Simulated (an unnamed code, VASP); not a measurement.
# ZrB2 in two plane-wave programs, part 2 of 2

Wanted: the spread between two codes on one cell, functional and k mesh. The cell is taken from a series of runs on this material, whose earlier steps may have relaxed, scaled, displaced or heated it; both programs get it as it stands.

VASP 6.6.1 and the unnamed code.

So far: The starting structure; VASP: zone-centre phonons, LDA, pair 1.

## Step 3: unnamed code: zone-centre phonons, LDA, pair 1

Level of this step: the unnamed code beside VASP: Kohn-Sham DFT, plane waves, LDA (unnamed code).

The unnamed code runs on its default PAW (the set named soft_2) files.

The same cell, functional (in two slightly different forms), mesh and smearing now go to the unnamed code.

input.yaml

```yaml
crystal:
  lattice:
    - [3.136715399, 0.0, 0.0]
    - [-1.5683576995, 2.7164752199, 0.0]
    - [0.0, 0.0, 3.5049605675]
  atoms:
    - { symbol: Zr, position: [0.0, 0.0, 0.0] }
    - { symbol: B, position: [0.3333333333, 0.6666666667, 0.5] }
    - { symbol: B, position: [0.6666666667, 0.3333333333, 0.5] }
kpoints:
  mp_grid: { grid: [10, 10, 6] }
hamiltonian:
  xc: lda
scf:
  occupations: { method: gaussian, width: 0.1 }
output:
  eigenvalues: true
basis:
  ecutwfc: 260.0
phonons:
  method: dfpt
```

The run is started by

```sh
$ dft run input.yaml --threads 8 --pin off --max-ram 14336MiB --backend cpu --events-out ev --progress --plain --runs-dir out
```

Numbers of over 12 decimals in the logs are rounded to 6 here.

The log of the run:

```text
Warning: basis.ecutwfc = 260 eV is below the records' recommended 420 eV, and the density's cutoff is lower with it unless basis.ecutrho_ratio is high enough to keep the records' density cutoff: compare with a run at a higher cutoff
zone centre: on kpoints.mp_grid the ground state, and the responses unless they are solved on pairs of k-points, stand on 124 of the mesh's 600 k-points, reduced under 4 symmetry operations, with k and −k counted as one. Each operation leaves every solved displacement unchanged or reverses it
Engine: dft, x86_64-unknown-linux-gnu
Pseudopotentials: kind: paw
Pseudopotential: Zr, paw, valence charge 12, recommended cutoff 420 eV (normal), Zr.paw
Pseudopotential: B, paw, valence charge 3, recommended cutoff 420 eV (normal), B.paw
Functional definition: SPW92
  exchange = slater_x
  correlation = pw_c
Crystal: 3 atoms, lattice volume = 29.865 Å³
Basis set: ecut = 260 eV, 291 PW (Γ), exchange–correlation on 36×36×40 points (8 copies of the dense FFT grid, shifted against one another)
Bands: 13, of which v1, the nominal top of the filled ones, is band 9 counted from 1 (8 counted from 0)
Symmetry: 24 space group operations
k-points: 124 of 600 (irreducible under 4 space group operations, time reversal used)
Non-local potential: Zr, projectors of the file, l = 0: 3, l = 1: 2, l = 2: 2, l = 3: 2
Non-local potential: B, projectors of the file, l = 0: 2, l = 1: 2, l = 2: 1
PAW form: soft (Blöchl's): semilocal exchange-correlation on the pseudo side does not see the compensation charge
PAW frozen core: Zr, regenerated for the run's functional, and the local potential with it (the file was generated under x = pbe(κ = 0.804, μ = 0.219515), c = pbe(β = 0.066725))
PAW frozen core: B, regenerated for the run's functional, and the local potential with it (the file was generated under x = pbe(κ = 0.804, μ = 0.219515), c = pbe(β = 0.066725))
PAW one-centre angular grid: Zr, 590 points (default); XC on 64 Gauss nodes
PAW one-centre angular grid: B, 110 points (default); XC on 64 Gauss nodes
Initial density: superposition of atomic densities (neutral atoms: chi_scale 0, normalization atom), corrected by the library's trained network
Initial wavefunctions: pseudopotential atomic-orbital guess
Functional: x = slater, c = lda
SCF iter   1: F=—  HF=-4379.846108 eV  |F-HF|=—  |Δ(HF+E_count)|=         —  Δρ=6.81e-3  dr2=7.43e-3  ethr=1.77e-3  ⟨swp⟩=4.5  Hψ=7768  notcnv=0
preconditioner: auto → none  [insulator: Δε(μ)=0.200 eV  Ē_g=16.999 eV  σ=0.100 eV  W_gap=0.78  n_scr=8 (ndim 8)  ℏωp=27.2 eV  f_vac=0.000  D(μ)=0.26/eV (n_scr^D=0)  ε∞_Penn≈3.6]
SCF iter   2: F=—  HF=-4379.844937 eV  |F-HF|=—  |Δ(HF+E_count)|=   1.17e-3  Δρ=3.17e-3  dr2=1.12e-3  ethr=4.13e-5  ⟨swp⟩=1.0  Hψ=2611  notcnv=0
SCF iter   3: F=—  HF=-4379.845104 eV  |F-HF|=—  |Δ(HF+E_count)|=   1.66e-4  Δρ=4.98e-4  dr2=1.54e-5  ethr=6.20e-6  ⟨swp⟩=2.2  Hψ=2124  notcnv=0
SCF iter   4: F=—  HF=-4379.845112 eV  |F-HF|=—  |Δ(HF+E_count)|=   8.10e-6  Δρ=7.31e-5  dr2=3.70e-7  ethr=8.57e-8  ⟨swp⟩=2.5  Hψ=2745  notcnv=0
SCF iter   5: F=—  HF=-4379.845112 eV  |F-HF|=—  |Δ(HF+E_count)|=   6.81e-7  Δρ=5.97e-6  dr2=4.09e-9  ethr=2.05e-9  ⟨swp⟩=1.5  Hψ=1950  notcnv=0
SCF iter   6: F=—  HF=-4379.845112 eV  |F-HF|=—  |Δ(HF+E_count)|=   1.17e-9  Δρ=6.34e-7  dr2=8.24e-11  ethr=2.27e-11  ⟨swp⟩=2.0  Hψ=2629  notcnv=0
SCF iter   7: F=-4379.845112 eV  HF=-4379.845112 eV  |F-HF|=3.64e-12  |Δ(HF+E_count)|=  3.64e-11  Δρ=5.29e-8  dr2=1.75e-12  ethr=1.00e-12  ⟨swp⟩=5.0  Hψ=5963  notcnv=0
SCF 1 converged in 7 iterations: F = -4379.845112 eV  dr2 = 1.75e-12
  greatest PAW one-centre occupation: 1.006 electrons in one spin orbital (limit 2), on the Zr atom at site 0 (counted from 0), in its partial waves of l = 0
DFPT response loops at Γ: preconditioner auto → Kerker (q_TF=auto, 2.508 Å⁻¹) (partly filled bands, converged f_vac=0.000); β = 1.00, the filter's whole step (`scf.mixing.beta` (0.50) is not read by the response loops under this deck's `scf.mixing.preconditioner`; to damp them name `kerker` or `kerker_dos`, under which they read `scf.mixing.beta`, and type it under 1.00, their step now; both keys bind the ground state too); Broyden in place of MSR1
SCF converged after 7 iterations
Free energy (F): -4379.845112 eV
Harris-Foulkes:  -4379.845112 eV  (|F-HF|=3.64e-12)
Internal energy: -4379.843839 eV  (E = F + TS)
E sigma→0 (E₀):  -4379.844476 eV
Entropy (-TS):   -0.001273 eV (-0.424 meV/atom)
Fermi energy:    16.018840 eV
--- Per-component energies (eV) ---
  E_band       = -19.964280
  E_kinetic    = 438.275645
  E_local      = -547.322165  (includes V_loc(G=0)·N_el)
  E_nonlocal   = 105.713431
  E_hartree    = 172.386341
  E_xc         = -228.430603
  E_vxc        = -271.999375  (∫ρ·V_xc dr)
  E_paw        = -2993.969794  (= ΣΔE_a)
  E_vpaw       = -89.404611  (= ΣTr[D̂ρ^β])
  E_aug_tail   = 0.000125  (compensation charges beyond the density's cutoff)
  E_ewald      = -1326.958887
  E_core_change = 0.462069  (= ΣΔE_core)
  E_smearing   = -0.001273  (= −TS)
  E_closure    = 0.000000  (closes the sum)
  Σ components = -4379.845112   (vs F -4379.845112, Δ=0.00e0)
--- Band table (eV; the first three rows and the last of 124) ---
  k-point 0: bands = [... 5 lower, 13.3484, 13.3856, 13.3856, 13.7162, 19.5134, 19.5134, 20.3143, 20.3143]
  k-point 1: bands = [... 5 lower, 11.7681, 13.6606, 13.6606, 15.2344, 18.1080, 18.1080, 19.5217, 19.5217]
  k-point 2: bands = [... 5 lower, 9.9818, 14.4045, 14.4045, 16.8201, 16.8201, 16.8951, 17.8966, 17.8966]
  k-point 123: bands = [... 5 lower, 8.7646, 11.3155, 12.6206, 13.5030, 19.7321, 21.2098, 21.4639, 22.4504]
--- Phonons (Γ-DFPT): 4 representative perturbations + reference, on 124 of 600 k-points (Σ response iterations 12) ---
  k mesh reduced under 4 symmetry operations, with k and −k counted as one. Each operation leaves every solved displacement unchanged or reverses it
  ASR residual: 6.279e-5 → 0.000e0 eV/Å²; symmetrization residual: 1.023e-6 eV/Å²
  ASR residual per site (eV/Å²): 6.28e-5 1.06e-5 1.06e-5
  Γ frequencies (cm⁻¹): 0.00 0.00 0.00 469.82 469.82 488.80 577.10 805.02 805.02
  non-analytic LO–TO correction: not included (Born effective charges unavailable; polar crystals: no LO–TO splitting at Γ)
```

The job ended after 2.3 s (8 threads of Intel Xeon Platinum 8488C (Sapphire Rapids), shared host; peak memory 0.47 GiB).

The column dr2 measures how far the density is from self-consistency, as an energy; F and HF (Harris–Foulkes) agree once it is small.

## Step 4: Side by side

Known differences besides the potentials themselves: the cutoff is 260 eV in the unnamed code and 500 eV in VASP; VASP's log shows a relativistic correction to its local exchange, the unnamed code's none; the unnamed code's log warns that its cutoff lies below the recommended one. Total energies have different zeros and are not compared.

Compared:

```csv
quantity,unnamed code,VASP,difference
optical mode 1 to 2 (cm⁻¹),469.8,464.6,+1.13 %
optical mode 3 (cm⁻¹),488.8,476.3,+2.63 %
optical mode 4 (cm⁻¹),577.1,569.2,+1.38 %
optical mode 5 to 6 (cm⁻¹),805.0,799.8,+0.66 %
```

Modes are paired by rising frequency, not by their patterns, so a pair may set unlike modes beside each other; they are those without the splitting of longitudinal modes.

## Step 5: VASP: zone-centre phonons, LDA, pair 2

Second derivatives magnify differences that forces hide, and they need a tight electronic threshold.

INCAR

```
SYSTEM = ZrB2
PREC = Accurate
ENCUT = 500
EDIFF = 1E-08
NELM = 120
ISMEAR = 0
SIGMA = 0.1
LREAL = .FALSE.
ALGO = Normal
GGA = PW92
NBANDS = 15
LASPH = .TRUE.
LORBIT = 11
LWAVE = .FALSE.
LCHARG = .FALSE.
ISIF = 2
IBRION = 8
GGA_COMPAT = .FALSE.
KPAR = 2
```

POSCAR

```
ZrB2
1.0
    3.1367153990      0.0000000000      0.0000000000
   -1.5683576995      2.7164752199      0.0000000000
    0.0000000000      0.0000000000      3.5049605675
Zr B
1 2
Direct
    0.0000000000      0.0000000000      0.0000000000
    0.3333333333      0.6666666667      0.5000000000
    0.6666666667      0.3333333333      0.5000000000
```

KPOINTS

```
Automatic mesh
0
Gamma
10 10 6
0 0 0
```

Potentials, in the order of the species: Zr_sv and B (LDA family, release 64).

The run is started by

```sh
$ mpirun -np 2 vasp_std
```

The log of the run:

```text
[banner, memory and clock lines left out]
running    2 mpi-ranks, on    1 nodes
[...]
[... a notice as in an earlier step ...]

 LDA part: xc-table for (Slater(with rela. corr.)+PW92), standard interpolation
 POSCAR, INCAR and KPOINTS ok, starting setup
[...]
entering main loop
       N       E                     dE             d eps       ncg     rms          rms(c)
[... 14 cycles as in an earlier step ...]
   1 F= -.27477335E+02 E0= -.27476706E+02  d E =-.125704E-02
 Linear response reoptimize wavefunctions to high precision
[... 2 cycles as in an earlier step ...]
 Linear response DOF=           4
 Linear response progress:
  Degree of freedom:   1/  4
       N       E                     dE             d eps       ncg     rms          rms(c)
[... 29 cycles as in an earlier step ...]
 first order change of Fermi-energy   0.24634E-03
 force on displaced ion       1 direction 1 : -13.879  -0.000   0.000
 Linear response progress:
  Degree of freedom:   2/  4
       N       E                     dE             d eps       ncg     rms          rms(c)
[... 34 cycles as in an earlier step ...]
 first order change of Fermi-energy   0.31845E-03
 force on displaced ion       1 direction 3 :  -0.000  -0.000 -14.582
 Linear response progress:
  Degree of freedom:   3/  4
       N       E                     dE             d eps       ncg     rms          rms(c)
[... 14 cycles as in an earlier step ...]
 first order change of Fermi-energy   0.47866E-04
 force on displaced ion       2 direction 1 : -16.182   0.001   0.000
 Linear response progress:
  Degree of freedom:   4/  4
       N       E                     dE             d eps       ncg     rms          rms(c)
[... 14 cycles as in an earlier step ...]
 first order change of Fermi-energy  -0.15650E-03
 force on displaced ion       2 direction 3 :   0.000  -0.000 -10.086
 Linear response finished
```

Hardware: 2 MPI ranks of Intel Xeon Platinum 8488C (Sapphire Rapids), shared host.

From OUTCAR (step 5):

```text
[... 4 parts as in an earlier step ...]
```

## Step 6: unnamed code: zone-centre phonons, LDA, pair 2

The same cell, functional (in two slightly different forms), mesh and smearing now go to the unnamed code.

The cell is taken from a series of runs on this material, whose earlier steps may have relaxed, scaled, displaced or heated it; both programs get it as it stands.

Changes to input.yaml since step 3:

```diff
@@ -21 +21,9 @@
   method: dfpt
+  qmesh: [2, 2, 2]
+  temperatures: { t_max: 1000, t_step: 50 }
+  qpath:
+    path:
+      - [[0.0, 0.0, 0.0], [0.5, 0.0, 0.0], [0.33333333, 0.33333333, 0.0], [0.0, 0.0, 0.0], [0.0, 0.0, 0.5], [0.5, 0.0, 0.5], [0.33333333, 0.33333333, 0.5], [0.0, 0.0, 0.5]]
+      - [[0.5, 0.0, 0.5], [0.5, 0.0, 0.0]]
+      - [[0.33333333, 0.33333333, 0.5], [0.33333333, 0.33333333, 0.0]]
+    npoints: 10
```

The run is started by

```sh
$ dft run input.yaml --threads 8 --pin off --max-ram 14336MiB --backend cpu --events-out ev --progress --plain --runs-dir out
```

The log of the run:

```text
[...]
largest difference from the sums on the solved wave vectors: F 5.26e-2 eV, S 8.49e-5 and C_V 3.23e-5 eV/K
  zero-point energy: 0.278539 eV/cell   skipped modes (ω ≤ 0): 3   left out of the sums: 3.22e-5 of the cell's modes: C_V's classical limit lies that fraction below 3 k_B per atom; for a crystal, a wire or a layer, F and S can be off by more, and a phonons.interpolated_qmesh denser along its periods is the remedy for the sampling
[key lines of the parts left out:]
SCF converged after 7 iterations
Free energy (F): -4379.845112 eV
Fermi energy:    16.018840 eV
```

Elapsed: 8.2 s, on 8 threads of Intel Xeon Platinum 8488C (Sapphire Rapids), shared host; peak memory 0.53 GiB.

## Step 7: Comparison

What differs besides the data sets and the points named for the pairs above, as far as they apply: VASP's run holds the zone centre alone. Total energies have different zeros and are not compared.

The two programs side by side:

```
                  quantity  unnamed  VASP  difference
optical mode 1 to 2 (cm⁻¹)   469.8  464.6     +1.13 %
     optical mode 3 (cm⁻¹)   488.8  476.3     +2.63 %
     optical mode 4 (cm⁻¹)   577.1  569.2     +1.38 %
optical mode 5 to 6 (cm⁻¹)   805.0  799.8     +0.66 %
```

Modes are paired by rising frequency, not by their patterns, so a pair may set unlike modes beside each other; they are those without the splitting of longitudinal modes.

## Step 8: What came out

| Property | Result |
| --- | --- |
| r.m.s. difference of the optical zone-centre modes, each program's sorted by frequency (zone-centre phonons, LDA, pair 1) | 7.4 cm⁻¹ |
| difference in optical mode 3 (zone-centre phonons, LDA, pair 1) | +2.6 % |
| r.m.s. difference of the optical zone-centre modes, each program's sorted by frequency (zone-centre phonons, LDA, pair 2) | 7.4 cm⁻¹ |
| difference in optical mode 3 (zone-centre phonons, LDA, pair 2) | +2.6 % |

**Reading.** The r.m.s. difference of the optical zone-centre modes, each program's sorted by frequency is 7.4 cm⁻¹ (zone-centre phonons, LDA, pair 1). Among the rows given in per cent, the largest difference of the zone-centre phonons, LDA, pair 1 pair is in optical mode 3, +2.6 %. Among the rows given in per cent, the largest difference of the zone-centre phonons, LDA, pair 2 pair is in optical mode 3, +2.6 %. Pairs 1 and 2 hold one cell, so they aren't independent. Such differences can come from data sets, numerical settings and the points named under the comparisons, not from the functional's error against experiment.

[Lines on the potential files, build, host, timing and source positions are cut from VASP's logs without a mark.]

[Logs are printed without paths, hosts, clocks, repeated set-up lines and the standing remarks that a program may print on its own settings, such as how far it seeks lower states.]

[Hosts, paths, dates, database ids (printed as entryN), source tags and the programs' standing remarks are cut or masked in the printed files.]

[VASP runs that did not converge can be left out without a line of their own.]
